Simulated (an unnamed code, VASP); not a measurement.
# Cross-check of BiClO between VASP and the unnamed code

Aim: how closely do two programs agree when they are given the same cell, functional and k mesh?

Calculated with the unnamed code; plane waves, with VASP 6.6.1 beside it; band structure at LDA, band structure at PBE and band structure at r2SCAN.

## 1. Starting point

Symmetry: P4/nmm, No. 129, tetragonal system. The conventional cell has a = 3.886 Å, b = 3.886 Å, c = 7.349 Å, α = 90.00°, β = 90.00°, γ = 90.00°. Bi has 4 O at 2.31 Å and 4 Cl at 3.06 Å nearest. Nearest to Cl lie 4 Bi at 3.06 Å. Nearest to O lie 4 Bi at 2.31 Å. Farther neighbours and most contacts between anions are not listed.

## 2. VASP: band structure, LDA

The same path points are solved in both programs, so levels can be compared one by one.

Lines of VASP's logs that name or quote its potential files are left out.

Contents of INCAR:

```
SYSTEM = BiClO
PREC = Accurate
ENCUT = 460
EDIFF = 1E-06
NELM = 100
ISMEAR = 0
SIGMA = 0.03
LREAL = .FALSE.
ALGO = Normal
GGA = CA
NBANDS = 44
LORBIT = 11
LWAVE = .FALSE.
LCHARG = .FALSE.
KPAR = 4
```

Contents of POSCAR:

```
BiClO
1.0
    3.8855100000      0.0000000000      0.0000000000
    0.0000000000      3.8855100000      0.0000000000
    0.0000000000      0.0000000000      7.3489000000
Bi Cl O
2 2 2
Direct
    0.0000000000      0.5000000000      0.6709600000
    0.5000000000      0.0000000000      0.3290400000
    0.5000000000      0.0000000000      0.8528000000
    0.0000000000      0.5000000000      0.1472000000
    0.5000000000      0.5000000000      0.5000000000
    0.0000000000      0.0000000000      0.5000000000
```

Contents of KPOINTS:

```
Automatic mesh
0
Gamma
6 6 4
0 0 0
```

Contents of KPOINTS_OPT:

```
Line mode
8
Line-mode
Reciprocal
  0.00000000   0.00000000   0.00000000 GAMMA
  0.00000000   0.50000000   0.00000000 X

  0.00000000   0.50000000   0.00000000 X
  0.50000000   0.50000000   0.00000000 M

  0.50000000   0.50000000   0.00000000 M
  0.00000000   0.00000000   0.00000000 GAMMA

  0.00000000   0.00000000   0.00000000 GAMMA
  0.00000000   0.00000000   0.50000000 Z

  0.00000000   0.00000000   0.50000000 Z
  0.00000000   0.50000000   0.50000000 R

  0.00000000   0.50000000   0.50000000 R
  0.50000000   0.50000000   0.50000000 A

  0.50000000   0.50000000   0.50000000 A
  0.00000000   0.00000000   0.50000000 Z

  0.00000000   0.50000000   0.00000000 X
  0.00000000   0.50000000   0.50000000 R

  0.50000000   0.50000000   0.00000000 M
  0.50000000   0.50000000   0.50000000 A
```

Potentials, in the order of the species: Bi_d, Cl and O (LDA family, release 64).

On the command line:

```
mpirun -np 4 vasp_std
```

Numbers of over 12 decimals in the logs are rounded to 6 here.

The log of the run:

```text
[banner, memory and clock lines left out]
running    4 mpi-ranks, on    1 nodes
 distrk:  each k-point on    1 cores,    4 groups
 distr:  one band on    1 cores,    1 groups

 POSCAR found type information on POSCAR BiClO
 POSCAR found :  3 types and       6 ions
 LDA part: xc-table for (Slater(with rela. corr.)+CA(PZ))
 , standard interpolation
 POSCAR, INCAR and KPOINTS ok, starting setup
 FFT: planning ... GRIDC
 FFT: planning ... GRID_SOFT
 FFT: planning ... GRID
 WAVECAR not read
 entering main loop
       N       E                     dE             d eps       ncg     rms          rms(c)
DAV:   1     0.628485985726E+03    0.62849E+03   -0.25318E+04  2648   0.136E+03
DAV:   2     0.559694444678E+02   -0.57252E+03   -0.53680E+03  2712   0.399E+02
DAV:   3    -0.329712876304E+02   -0.88941E+02   -0.86326E+02  3100   0.162E+02
DAV:   4    -0.372351551835E+02   -0.42639E+01   -0.42397E+01  3132   0.375E+01
DAV:   5    -0.373906269979E+02   -0.15547E+00   -0.15541E+00  3752   0.730E+00    0.123E+01
DAV:   6    -0.332673885666E+02    0.41232E+01   -0.11727E+01  3964   0.343E+01    0.556E+00
DAV:   7    -0.330794808495E+02    0.18791E+00   -0.29462E+00  2996   0.798E+00    0.306E+00
DAV:   8    -0.330400842631E+02    0.39397E-01   -0.47952E-01  3092   0.308E+00    0.129E+00
DAV:   9    -0.330270317973E+02    0.13052E-01   -0.30970E-02  3944   0.127E+00    0.387E-01
DAV:  10    -0.330265857984E+02    0.44600E-03   -0.96712E-03  3376   0.625E-01    0.969E-02
DAV:  11    -0.330265955031E+02   -0.97047E-05   -0.60152E-04  3452   0.132E-01    0.396E-02
DAV:  12    -0.330265896092E+02    0.58939E-05   -0.73844E-05  3388   0.554E-02    0.846E-03
DAV:  13    -0.330265903662E+02   -0.75698E-06   -0.17004E-05  3164   0.188E-02    0.657E-03
DAV:  14    -0.330265900382E+02    0.32806E-06   -0.16616E-06  2072   0.679E-03
   1 F= -.33026590E+02 E0= -.33026590E+02  d E =-.540364E-29
 Start KPOINTS_OPT (optional k-point list driver)
k-point batch [1-30\72]
       N       E                     dE             ncg
DAV:   1     0.806516378520E+04   -0.20268E+05     2656
DAV:   2    -0.869372871086E+04   -0.16759E+05     2656
DAV:   3    -0.112874574488E+05   -0.25937E+04     3084
DAV:   4    -0.114129555607E+05   -0.12550E+03     3128
DAV:   5    -0.114172467497E+05   -0.42912E+01     3760
DAV:   6    -0.114173497531E+05   -0.10300E+00     3424
DAV:   7    -0.114173550732E+05   -0.53200E-02     4012
DAV:   8    -0.114173551157E+05   -0.42561E-04     3272
DAV:   9    -0.114173551162E+05   -0.49700E-06     2256
[...]
k-point batch [61-72\72]
       N       E                     dE             ncg
DAV:   1     0.286596754683E+05   -0.17629E+05     1064
DAV:   2     0.219600220282E+05   -0.66997E+04     1064
DAV:   3     0.209326669080E+05   -0.10274E+04     1252
DAV:   4     0.208854519851E+05   -0.47215E+02     1292
DAV:   5     0.208837715480E+05   -0.16804E+01     1508
DAV:   6     0.208837402435E+05   -0.31305E-01     1392
DAV:   7     0.208837389893E+05   -0.12542E-02     1552
DAV:   8     0.208837389778E+05   -0.11569E-04     1416
DAV:   9     0.208837389776E+05   -0.15985E-06      888
```

OUTCAR, selected parts (step 2):

```text
ion  position               nearest neighbor table
   1  0.000  0.500  0.671-   5 2.31   6 2.31   6 2.31   5 2.31   3 3.06   3 3.06   3 3.06   3 3.06
                             2 3.72   2 3.72   2 3.72   2 3.72
   2  0.500  0.000  0.329-   5 2.31   6 2.31   5 2.31   6 2.31   4 3.06   4 3.06   4 3.06   4 3.06
                             1 3.72   1 3.72   1 3.72   1 3.72
   3  0.500  0.000  0.853-   1 3.06   1 3.06   1 3.06   1 3.06
   4  0.000  0.500  0.147-   2 3.06   2 3.06   2 3.06   2 3.06
   5  0.500  0.500  0.500-   1 2.31   2 2.31   2 2.31   1 2.31
   6  0.000  0.000  0.500-   1 2.31   2 2.31   1 2.31   2 2.31

  LATTYP: Found a simple tetragonal cell.
 ALAT       =     3.8855100000
 C/A-ratio  =     1.8913604649

 Subroutine GETGRP returns: Found 16 space group operations
 (whereof  8 operations were pure point group operations)

The static configuration has the point symmetry D_2d.
 The point group associated with its full space group is D_4h.

 Found     30 irreducible k-points:

   k-points           NKPTS =     30   k-points in BZ     NKDIM =     30   number of bands    NBANDS=     44

   dimension x,y,z NGX =    28 NGY =   28 NGZ =   54
   dimension x,y,z NGXF=    56 NGYF=   56 NGZF=  108

   ENCUT  =  460.0 eV  33.81 Ry    5.81 a.u.   6.79  6.79 12.85*2*pi/ulx,y,z

   NELECT =      56.0000    total number of electrons

 k-points in reciprocal lattice and weights: Automatic mesh
   0.00000000  0.00000000  0.00000000       0.007
   0.16666667  0.00000000  0.00000000       0.028
   0.33333333  0.00000000  0.00000000       0.028
   0.50000000  0.00000000  0.00000000       0.014
   0.16666667  0.16666667  0.00000000       0.028
   0.33333333  0.16666667  0.00000000       0.056
   0.50000000  0.16666667  0.00000000       0.028
   0.33333333  0.33333333  0.00000000       0.028
   0.50000000  0.33333333  0.00000000       0.028
[...]
0.50000000  0.33333333  0.50000000       0.028
   0.50000000  0.50000000  0.50000000       0.007

 average (electrostatic) potential at core
       1-105.2401       2-105.2401       3 -93.0060       4 -93.0060       5 -70.3710
       6 -70.3710

 E-fermi :   4.7534

 k-point     1 :       0.0000    0.0000    0.0000
  band No.  band energies     occupation
    ...
     24       3.1194      2.00000
     25       3.5075      2.00000
     26       3.5075      2.00000
     27       3.5710      2.00000
     28       3.7737      2.00000
     29       7.5551      0.00000
     30       8.2306      0.00000
     31       9.7909      0.00000
     32       9.7909      0.00000
     33      11.6723      0.00000
    ...

 k-point     2 :       0.1667    0.0000    0.0000
  band No.  band energies     occupation
    ...
     24       3.1936      2.00000
     25       3.5048      2.00000
     26       3.9606      2.00000
     27       3.9866      2.00000
     28       3.9909      2.00000
     29       8.2749      0.00000
     30       8.6603      0.00000
     31       9.3922      0.00000
     32       9.6226      0.00000
     33      10.7138      0.00000
    ...

 k-point     3 :       0.3333    0.0000    0.0000
  band No.  band energies     occupation
    ...
     24       3.3775      2.00000
     25       3.5742      2.00000
     26       3.9999      2.00000
     27       4.3305      2.00000
     28       4.4405      2.00000
     29       8.8585      0.00000
     30       9.4208      0.00000
     31       9.5934      0.00000
     32       9.7535      0.00000
     33       9.7543      0.00000
    ...

  Total       -2.2580478     -2.2580478     -1.9475509      0.0000000      0.0000000      0.0000000
  in kB      -32.6080870    -32.6080870    -28.1242528      0.0000000      0.0000000      0.0000000
  external PRESSURE =     -31.1134756 kB  Pullay stress =       0.0000000 kB

  energy-cutoff  :      460.00
  volume of cell :      110.95
      direct lattice vectors                 reciprocal lattice vectors
     3.885510000  0.000000000  0.000000000     0.257366472  0.000000000  0.000000000
     0.000000000  3.885510000  0.000000000     0.000000000  0.257366472  0.000000000
     0.000000000  0.000000000  7.348900000     0.000000000  0.000000000  0.136074787

 POSITION                                       TOTAL-FORCE (eV/Angst)
 -----------------------------------------------------------------------------------
      0.00000      1.94276      4.93082         0.000000      0.000000     -0.024431
      1.94276      0.00000      2.41808        -0.000000      0.000000      0.024431
      1.94276      0.00000      6.26714        -0.000000     -0.000000     -0.115531
      0.00000      1.94276      1.08176         0.000000      0.000000      0.115531
      1.94276      1.94276      3.67445         0.000000     -0.000000      0.000000
      0.00000      0.00000      3.67445         0.000000      0.000000      0.000000
 -----------------------------------------------------------------------------------
    total drift:                                0.000000      0.000000      0.000000

  FREE ENERGIE OF THE ION-ELECTRON SYSTEM (eV)
  ---------------------------------------------------
  free  energy   TOTEN  =       -33.0265900382 eV

  energy  without entropy=      -33.0265900382  energy(sigma->0) =      -33.02659004

 total charge
# of ion       s       p       d       tot
------------------------------------------
    1        1.649   0.854  10.014  12.517
    2        1.649   0.854  10.014  12.517
    3        1.599   3.487   0.000   5.086
    4        1.599   3.487   0.000   5.086
    5        1.573   3.402   0.000   4.974
    6        1.573   3.402   0.000   4.974
--------------------------------------------------
tot          9.642  15.486  20.028  45.155

[... 3 further parts left out ...]
```

The run ends at a pressure of -3.11 GPa, with forces up to 0.12 eV/Å.

## 3. The unnamed code: band structure, LDA

The unnamed code runs on its default PAW (the set named soft_2) files.

The same cell, functional (in two slightly different forms), mesh and smearing now go to the unnamed code, which takes its cutoff from its data sets.

Contents of input.yaml:

```yaml
crystal:
  lattice:
    - [3.88551, 0.0, 0.0]
    - [0.0, 3.88551, 0.0]
    - [0.0, 0.0, 7.3489]
  atoms:
    - { symbol: Bi, position: [0.0, 0.5, 0.67096] }
    - { symbol: Bi, position: [0.5, 0.0, 0.32904] }
    - { symbol: Cl, position: [0.5, 0.0, 0.8528] }
    - { symbol: Cl, position: [0.0, 0.5, 0.1472] }
    - { symbol: O, position: [0.5, 0.5, 0.5] }
    - { symbol: O, position: [0.0, 0.0, 0.5] }
hamiltonian:
  xc: lda
  pseudopotentials: { kind: paw }
kpoints:
  mp_grid: { grid: [6, 6, 4] }
  band_path:
    path:
      - [0.0, 0.0, 0.0]
      - [0.0, 0.14286, 0.0]
      - [0.0, 0.28571, 0.0]
      - [0.0, 0.5, 0.0]
      - [0.07143, 0.5, 0.0]
      - [0.28571, 0.5, 0.0]
      - [0.42857, 0.5, 0.0]
      - [0.42857, 0.42857, 0.0]
      - [0.28571, 0.28571, 0.0]
      - [0.07143, 0.07143, 0.0]
      - [0.0, 0.0, 0.0]
      - [0.0, 0.0, 0.14286]
      - [0.0, 0.0, 0.35714]
      - [0.0, 0.0, 0.5]
      - [0.0, 0.14286, 0.5]
      - [0.0, 0.28571, 0.5]
      - [0.0, 0.42857, 0.5]
      - [0.0, 0.5, 0.5]
      - [0.07143, 0.5, 0.5]
      - [0.28571, 0.5, 0.5]
      - [0.42857, 0.5, 0.5]
      - [0.5, 0.5, 0.5]
      - [0.28571, 0.28571, 0.5]
      - [0.14286, 0.14286, 0.5]
      - [0.0, 0.5, 0.0]
      - [0.0, 0.5, 0.14286]
      - [0.0, 0.5, 0.35714]
      - [0.0, 0.5, 0.5]
      - [0.5, 0.5, 0.14286]
      - [0.5, 0.5, 0.28571]
      - [0.5, 0.5, 0.5]
    npoints: 1
scf:
  occupations: { method: gaussian, width: 0.03 }
  n_extra_bands: 9
output:
  forces: true
  stress: true
  eigenvalues: true
```

On the command line:

```
dft run input.yaml --threads 4 --pin off --max-ram 9216MiB --backend cpu --events-out ev --progress --plain --runs-dir out
```

The log of the run:

```text
scf.n_extra_bands = 9 over 28 filled bands (N_el = 56.0): the run solves 37 bands
Engine: dft, aarch64-unknown-linux-gnu
Pseudopotentials: kind: paw
Pseudopotential: Bi, paw, valence charge 15, recommended cutoff 420 eV (normal), Bi.paw
Pseudopotential: Cl, paw, valence charge 7, recommended cutoff 420 eV (normal), Cl.paw
Pseudopotential: O, paw, valence charge 6, recommended cutoff 420 eV (normal), O.paw
Functional definition: SPW92
  exchange = slater_x
  correlation = pw_c
Crystal: 6 atoms, lattice volume = 110.948 Å³
Basis set: ecut = 420 eV, 2177 PW (Γ)
Bands: 37, of which v1, the nominal top of the filled ones, is band 28 counted from 1 (27 counted from 0)
Symmetry: 16 space group operations
Space group: P4/nmm (ITA 129), of the structure as read, at distance tolerance 4.8e-5 Å
k-points: 30 of 144
Non-local potential: Bi, projectors of the file, l = 0: 2, l = 1: 2, l = 2: 2, l = 3: 2
Non-local potential: Cl, projectors of the file, l = 0: 2, l = 1: 2, l = 2: 2
Non-local potential: O, projectors of the file, l = 0: 2, l = 1: 2, l = 2: 1
PAW form: soft (Blöchl's): semilocal exchange-correlation on the pseudo side does not see the compensation charge
PAW frozen core: Bi, regenerated for the run's functional, and the local potential with it (the file was generated under x = pbe(κ = 0.804, μ = 0.219515), c = pbe(β = 0.066725))
PAW frozen core: Cl, regenerated for the run's functional, and the local potential with it (the file was generated under x = pbe(κ = 0.804, μ = 0.219515), c = pbe(β = 0.066725))
PAW frozen core: O, regenerated for the run's functional, and the local potential with it (the file was generated under x = pbe(κ = 0.804, μ = 0.219515), c = pbe(β = 0.066725))
PAW one-centre angular grid: Bi, 590 points (default); XC on 64 Gauss nodes
PAW one-centre angular grid: Cl, 110 points (default); XC on 64 Gauss nodes
PAW one-centre angular grid: O, 110 points (default); XC on 64 Gauss nodes
Initial density: superposition of atomic densities (neutral atoms: chi_scale 0, normalization atom), corrected by the library's trained network
Initial wavefunctions: pseudopotential atomic-orbital guess
Functional: x = slater, c = lda
SCF iter   1: F=—  HF=-27373.212052 eV  |F-HF|=—  |Δ(HF+E_count)|=         —  Δρ=1.26e-2  dr2=1.76e-1  ethr=1.77e-3  ⟨swp⟩=7.3  Hψ=5308  notcnv=0  defer=6
preconditioner: auto → Resta (q_TF=auto, 2.434 Å⁻¹)  ε∞=3.1  [insulator: Δε(μ)=2.407 eV  Ē_g=18.037 eV  σ=0.030 eV  W_gap=1.00  n_scr=28 (ndim 8)  ℏωp=26.4 eV  f_vac=0.006  D(μ)=0.00/eV (n_scr^D=0)  ε∞_Penn≈3.1]
SCF iter   2: F=—  HF=-27373.175745 eV  |F-HF|=—  |Δ(HF+E_count)|=   3.63e-2  Δρ=5.38e-3  dr2=3.60e-2  ethr=3.15e-4  ⟨swp⟩=2.0  Hψ=1522  notcnv=0  defer=77
SCF iter   3: F=—  HF=-27373.166375 eV  |F-HF|=—  |Δ(HF+E_count)|=   9.37e-3  Δρ=8.94e-4  dr2=9.63e-4  ethr=6.43e-5  ⟨swp⟩=2.0  Hψ=1531  notcnv=0  defer=88
SCF iter   4: F=—  HF=-27373.166105 eV  |F-HF|=—  |Δ(HF+E_count)|=   2.70e-4  Δρ=1.04e-4  dr2=9.44e-6  ethr=1.72e-6  ⟨swp⟩=2.1  Hψ=1390  notcnv=0  defer=88
SCF iter   5: F=—  HF=-27373.166114 eV  |F-HF|=—  |Δ(HF+E_count)|=   9.25e-6  Δρ=3.07e-5  dr2=1.58e-6  ethr=1.69e-8  ⟨swp⟩=2.0  Hψ=1859  notcnv=0  defer=88
SCF iter   6: F=-27373.166113 eV  HF=-27373.166113 eV  |F-HF|=1.60e-8  |Δ(HF+E_count)|=   4.46e-7  Δρ=5.60e-6  dr2=4.33e-8  ethr=1.79e-10  ⟨swp⟩=9.4  Hψ=6768  notcnv=0
SCF 1 converged in 6 iterations: F = -27373.166113 eV  dr2 = 4.33e-8
  greatest PAW one-centre occupation: 0.991 electrons in one spin orbital (limit 2), on the Bi atom at site 1 (counted from 0), in its partial waves of l = 2
NSCF: frozen V_eff on 31 k-points
SCF converged after 6 iterations
Free energy (F): -27373.166113 eV
Harris-Foulkes:  -27373.166113 eV  (|F-HF|=1.60e-8)
Internal energy: -27373.166113 eV  (E = F + TS)
E sigma→0 (E₀):  -27373.166113 eV
Fermi energy:    8.816545 eV
--- Per-component energies (eV) ---
  E_band       = -210.422467
  E_kinetic    = 1273.311149
  E_local      = -4735.470168  (includes V_loc(G=0)·N_el)
  E_nonlocal   = 1296.606456
  E_hartree    = 1662.564301
  E_xc         = -660.009014
  E_vxc        = -721.136576  (∫ρ·V_xc dr)
  E_paw        = -22249.844841  (= ΣΔE_a)
  E_vpaw       = -648.857653  (= ΣTr[D̂ρ^β])
  E_aug_tail   = 0.004216  (compensation charges beyond the density's cutoff)
  E_ewald      = -3960.893269
  E_core_change = 0.565057  (= ΣΔE_core)
  E_smearing   = -0.000000  (= −TS)
  E_closure    = -0.000000  (closes the sum)
  Σ components = -27373.166113   (vs F -27373.166113, Δ=0.00e0)
--- Forces (eV/Å), atoms counted from 1 ---
  atom   1  Bi     0.00000000     0.00000000    -0.10311515
  atom   2  Bi     0.00000000     0.00000000     0.10311515
  atom   3  Cl     0.00000000     0.00000000    -0.12008738
  atom   4  Cl     0.00000000     0.00000000     0.12008738
  atom   5  O      0.00000000     0.00000000     0.00000000
  atom   6  O      0.00000000     0.00000000     0.00000000
  max |Σ_I F_I| component: 5.55e-17 eV/Å
--- Stress (GPa, compression-positive) ---
       -3.279591       0.000000       0.000000
        0.000000      -3.279591       0.000000
        0.000000       0.000000      -2.780004
  P = ⅓ Tr σ = -3.1131 GPa (-31.131 kbar)
--- Band table (eV; the first three rows and the last of 30) ---
  k-point 0: bands = [... 24 lower, 6.5527, 6.5527, 6.6128, 6.8030, 10.5923, 11.2712, 12.8211, 12.8211, ... 5 higher]
  k-point 1: bands = [... 24 lower, 6.7097, 6.7097, 6.8604, 7.0544, 10.3286, 10.8718, 12.8260, 12.8260, ... 5 higher]
  k-point 2: bands = [... 24 lower, 6.8404, 6.8404, 7.1940, 7.2385, 10.0911, 10.4315, 12.8318, 12.8318, ... 5 higher]
  k-point 29: bands = [... 24 lower, 6.2063, 6.2063, 6.9249, 6.9249, 12.0288, 12.0288, 13.5503, 13.5503, ... 5 higher]
```

Wall time 2.9 s (4 threads of Arm Neoverse V1, shared host); peak memory 0.46 GiB.

## 4. Side by side

Known differences besides the potentials themselves: the two LDA forms differ slightly; the cutoff is 420 eV in the unnamed code and 460 eV in VASP; VASP's log shows a relativistic correction to its local exchange, the unnamed code's none. Total energies have different zeros and are not compared.

Both answers:

| quantity | unnamed code | VASP | difference |
| --- | --- | --- | --- |
| pressure (GPa) | -3.11 | -3.11 | 0.00 |
| pressure without the unnamed code's Pulay correction (GPa) | -3.44 | -3.11 | -0.33 |
| gap over the path points (eV) | 2.492 | 2.477 | +0.015 |

Forces (eV/Å; atoms numbered as in POSCAR):

| atom | unnamed code x, y, z | VASP x, y, z |
| --- | --- | --- |
| Bi1 | 0.000, 0.000, -0.103 | 0.000, 0.000, -0.024 |
| Bi2 | 0.000, 0.000, 0.103 | 0.000, 0.000, 0.024 |
| Cl3 | 0.000, 0.000, -0.120 | 0.000, 0.000, -0.116 |
| Cl4 | 0.000, 0.000, 0.120 | 0.000, 0.000, 0.116 |
| O5 | 0.000, 0.000, 0.000 | 0.000, 0.000, 0.000 |
| O6 | 0.000, 0.000, 0.000 | 0.000, 0.000, 0.000 |

Levels at points of the path, from each program's valence-band top (eV; 4 filled, then empty):

| k (reciprocal lattice) | unnamed code | VASP |
| --- | --- | --- |
| 0.000 0.000 0.000 | -1.05 -1.05 -0.99 -0.80 2.99 3.67 5.22 | -1.07 -1.07 -1.01 -0.80 2.98 3.65 5.21 |
| 0.000 0.143 0.000 | -1.05 -0.68 -0.64 -0.64 3.55 3.99 4.90 | -1.08 -0.69 -0.66 -0.64 3.53 3.97 4.89 |
| 0.000 0.286 0.000 | -1.00 -0.52 -0.33 -0.20 4.27 4.79 4.88 | -1.02 -0.54 -0.33 -0.21 4.27 4.78 4.87 |
| 0.000 0.500 0.000 | -0.90 -0.90 -0.10 -0.10 4.49 4.49 5.11 | -0.93 -0.93 -0.09 -0.09 4.49 4.49 5.11 |
| 0.071 0.500 0.000 | -0.90 -0.90 -0.21 -0.21 4.55 4.55 5.04 | -0.92 -0.92 -0.20 -0.20 4.55 4.55 5.04 |
| 0.286 0.500 0.000 | -1.02 -1.02 -0.71 -0.71 4.41 4.41 5.42 | -1.04 -1.04 -0.72 -0.72 4.40 4.40 5.42 |
| 0.429 0.500 0.000 | -0.76 -0.76 -0.70 -0.70 4.07 4.07 5.69 | -0.78 -0.78 -0.72 -0.72 4.07 4.07 5.68 |
| 0.429 0.429 0.000 | -0.88 -0.82 -0.70 -0.65 4.06 4.19 5.56 | -0.91 -0.83 -0.73 -0.67 4.05 4.18 5.56 |
| 0.286 0.286 0.000 | -0.83 -0.78 -0.78 -0.44 3.93 4.99 5.16 | -0.85 -0.79 -0.79 -0.44 3.93 4.98 5.16 |
| 0.071 0.071 0.000 | -0.99 -0.91 -0.73 -0.71 3.29 3.84 4.88 | -1.01 -0.92 -0.76 -0.72 3.27 3.82 4.87 |

The forces differ by 26 meV/Å r.m.s., which is 66.7 % of the r.m.s. force of 0.04 eV/Å (both taken over all components). Among the levels compared at these points, filled levels agree within 26 meV and empty ones within 22 meV. The unnamed code's pressure holds a Pulay correction of 0.33 GPa; VASP's holds none.

## 5. Other set-ups

Further runs change the set-up of one program: the unnamed code's method, potentials or start, or VASP's data sets, cutoff or form of LDA. The table gives the unnamed code less VASP for each quantity, since a change that brings one quantity closer may part another.

| run | r.m.s. force difference (meV/Å) | pressure (GPa) | gap over the path points (eV) | pressure without the unnamed code's Pulay correction (GPa) |
| --- | --- | --- | --- | --- |
| as above | 26 | -0.0017 | 0.015 | -0.33 |
| cores kept as stored | 26 | 0.019 | 0.012 | -0.28 |
| unnamed code's larger PAW set (cutoff 900 eV) | 24 | 0.041 | 0.023 |  |
| norm-conserving potentials (cutoff 1143 eV) | 37 | -0.20 | 0.020 |  |

Wall times of the further runs, in the table's order: the unnamed code 3.2 s, the unnamed code 12 s and the unnamed code 13 s, on 4 threads of Arm Neoverse V1, shared host.

(Continued in part 2 of 2.)

[Lines on the potential files, build, host, timing and source positions are cut from VASP's logs without a mark.]

[Logs are printed without paths, hosts, clocks, repeated set-up lines and the standing remarks that a program may print on its own settings, such as how far it seeks lower states.]

[Hosts, paths, dates, database ids (printed as entryN), source tags and the programs' standing remarks are cut or masked in the printed files.]
